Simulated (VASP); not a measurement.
# RbLuSe2 (R-3m) in VASP: a series of runs, part 2 of 2

VASP 6.6.1. Earlier steps stand in the parts before.

**3. Single point, PBEsol (zz strain of +1 %)**

INCAR

```
ALGO = Normal
EDIFF = 1E-7
ENCUT = 520
GGA = PS
ISIF = 2
ISMEAR = -1
LASPH = True
LCHARG = False
LREAL = False
LWAVE = False
NBANDS = 31
NELM = 80
PREC = Accurate
SIGMA = 0.03
```

KPOINTS

```
k-points
0
Gamma
  7 7 7
```

POSCAR

```
RbLuSe2
1.0
    2.0647010171      1.1920556880      7.9500433000
   -2.0647010171      1.1920556880      7.9500433000
    0.0000000000     -2.3841113760      7.9500433000
Rb Lu Se
1 1 2
Direct
    0.0000000000      0.0000000000      0.0000000000
    0.5000000000      0.5000000000      0.5000000000
    0.2317900000      0.2317900000      0.2317900000
    0.7682100000      0.7682100000      0.7682100000
```

Potentials or basis: VASP PAW PBE potentials, release 64 (Rb_sv, Lu, Se).

On the command line:

```console
$ cat potpaw_PBE.64/Rb_sv/POTCAR potpaw_PBE.64/Lu/POTCAR potpaw_PBE.64/Se/POTCAR > POTCAR
$ mpirun -np 1 vasp_std > vasp.out
```

Wall time 6 min (1 thread of Intel Xeon 6975P-C (Granite Rapids), shared host); peak memory 0.67 GiB.

It converged, with:

* Free energy: -20.3920 eV
* Pressure: -1.4 GPa
* Largest force: 0.201 eV/Å
* Band gap on the k mesh: 1.84 eV (least direct gap 2.44 eV)

Forces on the atoms (eV/Å):
```
Rb   0.000  0.000  0.000
Lu   0.000  0.000  0.000
Se   0.000  0.000 -0.201
Se   0.000  0.000  0.201
```

Stress tensor (GPa, compression positive):
```
-1.29  0.00  0.00
 0.00 -1.29  0.00
 0.00  0.00 -1.61
```

Levels at points of the mesh, in eV from the valence-band top:
```tsv
k point	band 20	band 21	band 22	band 23	band 24	band 25	band 26	band 27
(0.00, 0.00, 0.00)	-1.63	-0.40	0.00	0.00	2.44	2.97	3.17	3.17
```

Caveat: the cell differs from its parent crystal (zz strain of +1 %); the PAW data sets were made with another functional, which shifts forces and pressure a little; spin-orbit coupling is left out, which moves the levels of the heavy elements; an odd mesh through Γ misses points on the zone boundary, where band edges can lie.

**4. Single point, PBEsol (zz strain of +2 %)**

INCAR

```
PREC = Accurate
ENCUT = 520
EDIFF = 1E-6
ISMEAR = -1
SIGMA = 0.03
LREAL = F
LASPH = T
NELM = 80
ALGO = Normal
ISIF = 2
LWAVE = F
LCHARG = F
GGA = PS
NBANDS = 31
```

KPOINTS

```
Automatic mesh
0
Gamma
  7 7 7
```

POSCAR

```
RbLuSe2
1.0
    2.0647010171      1.1920556880      8.0287566000
   -2.0647010171      1.1920556880      8.0287566000
    0.0000000000     -2.3841113760      8.0287566000
Rb Lu Se
1 1 2
Direct
    0.0000000000      0.0000000000      0.0000000000
    0.5000000000      0.5000000000      0.5000000000
    0.2317900000      0.2317900000      0.2317900000
    0.7682100000      0.7682100000      0.7682100000
```

Potentials or basis: VASP PAW PBE potentials, release 64 (Rb_sv, Lu, Se).

On the command line:

```console
$ cat potpaw_PBE.64/Rb_sv/POTCAR potpaw_PBE.64/Lu/POTCAR potpaw_PBE.64/Se/POTCAR > POTCAR
$ mpirun -np 1 vasp_std > vasp.out
```

OUTCAR:

```text
PREC = Accurate
   ENCUT = 520
   EDIFF = 1E-6
   ISMEAR = -1
   LREAL = F
   LASPH = T
   NELM = 80
   ISIF = 2
   GGA = PS

 ion  position               nearest neighbor table
   1  0.000  0.000  0.000-   4 3.42   3 3.42   4 3.42   4 3.42   3 3.42   3 3.42   2 4.67   2 4.67
                             2 4.67   2 4.67   2 4.67   2 4.67
   2  0.500  0.500  0.500-   3 2.85   4 2.85   3 2.85   3 2.85   4 2.85   4 2.85   1 4.67   1 4.67
                             1 4.67   1 4.67   1 4.67   1 4.67
   3  0.232  0.232  0.232-   2 2.85   2 2.85   2 2.85   1 3.42   1 3.42   1 3.42
[... 1020 lines left out ...]
  -------------------------------------------------------------------------------------
  Total       -1.1243855     -1.1243855     -1.7583913      0.0000000     -0.0000000      0.0000000
  in kB      -15.1940150    -15.1940150    -23.7614453      0.0000000     -0.0000000      0.0000000
  external PRESSURE =     -18.0498251 kB  Pullay stress =       0.0000000 kB

 VOLUME and BASIS-vectors are now :
 -----------------------------------------------------------------------------
  energy-cutoff  :      520.00
  volume of cell :      118.56
      direct lattice vectors                 reciprocal lattice vectors
     2.064701017  1.192055688  8.028756600     0.242165813  0.139814497  0.041517429
    -2.064701017  1.192055688  8.028756600    -0.242165813  0.139814497  0.041517429
     0.000000000 -2.384111376  8.028756600     0.000000000 -0.279628994  0.041517429

 POSITION                                       TOTAL-FORCE (eV/Angst)
 -----------------------------------------------------------------------------------
      0.00000      0.00000      0.00000         0.000000      0.000000      0.000000
      0.00000      0.00000     12.04313        -0.000000      0.000000      0.000000
      0.00000      0.00000      5.58296         0.000000      0.000000     -0.256693
      0.00000      0.00000     18.50331         0.000000     -0.000000      0.256693
 -----------------------------------------------------------------------------------
    total drift:                               -0.000000      0.000000     -0.000000

  FREE ENERGIE OF THE ION-ELECTRON SYSTEM (eV)
  ---------------------------------------------------
  free  energy   TOTEN  =       -20.3776217514 eV

  energy  without entropy=      -20.3776217514  energy(sigma->0) =      -20.37762175
```

Run time: 4.9 min. Hardware: 1 thread of Intel Xeon 6975P-C (Granite Rapids), shared host; peak memory 0.67 GiB.

What came out:

```yaml
Free_energy: -20.3776 eV
Pressure: -1.8 GPa
Largest_force: 0.257 eV/Å
Band_gap_on_the_k_mesh: 1.84 eV (least direct gap 2.34 eV)
```

Forces on the atoms (eV/Å):
```
Rb   0.000  0.000  0.000
Lu   0.000  0.000  0.000
Se   0.000  0.000 -0.257
Se   0.000  0.000  0.257
```

Stress tensor (GPa, compression positive):
```
-1.52  0.00  0.00
 0.00 -1.52  0.00
 0.00  0.00 -2.38
```

Levels at points of the mesh, in eV from the valence-band top:
```csv
k point,band 19,band 20,band 21,band 22,band 23,band 24,band 25,band 26,band 27,band 28
"(0.00, 0.00, 0.00)",-1.59,-1.59,-0.45,0.00,0.00,2.34,2.95,3.17,3.17,4.74
```

Caveat: the cell differs from its parent crystal (zz strain of +2 %); the PAW data sets were made with another functional, which shifts forces and pressure a little; spin-orbit coupling is left out, which moves the levels of the heavy elements; an odd mesh through Γ misses points on the zone boundary, where band edges can lie.

**5. Summary**

| cell | gap on the mesh (eV) | pressure (GPa) | largest force (eV/Å) |
| --- | --- | --- | --- |
| a = 8.149 Å, angles 29.4°, 4 atoms | 1.85 | -0.5 | 0.09 |
| a = 8.300 Å, angles 28.8°, 4 atoms | 1.84 | -1.4 | 0.20 |
| a = 8.375 Å, angles 28.5°, 4 atoms | 1.84 | -1.8 | 0.26 |

Alike in all rows: task single point; level PBEsol; potentials or basis VASP PAW PBE potentials, release 64 (Rb_sv, Lu, Se); no spin polarisation; k mesh 7 × 7 × 7; cutoff (eV) 520; smearing fermi-dirac 0.03 eV.

Caveats: the PAW data sets were made with another functional, which shifts forces and pressure a little; spin-orbit coupling is left out, which moves the levels of the heavy elements; an odd mesh through Γ misses points on the zone boundary, where band edges can lie.

Absolute energies hang on the potentials; compare differences alone.
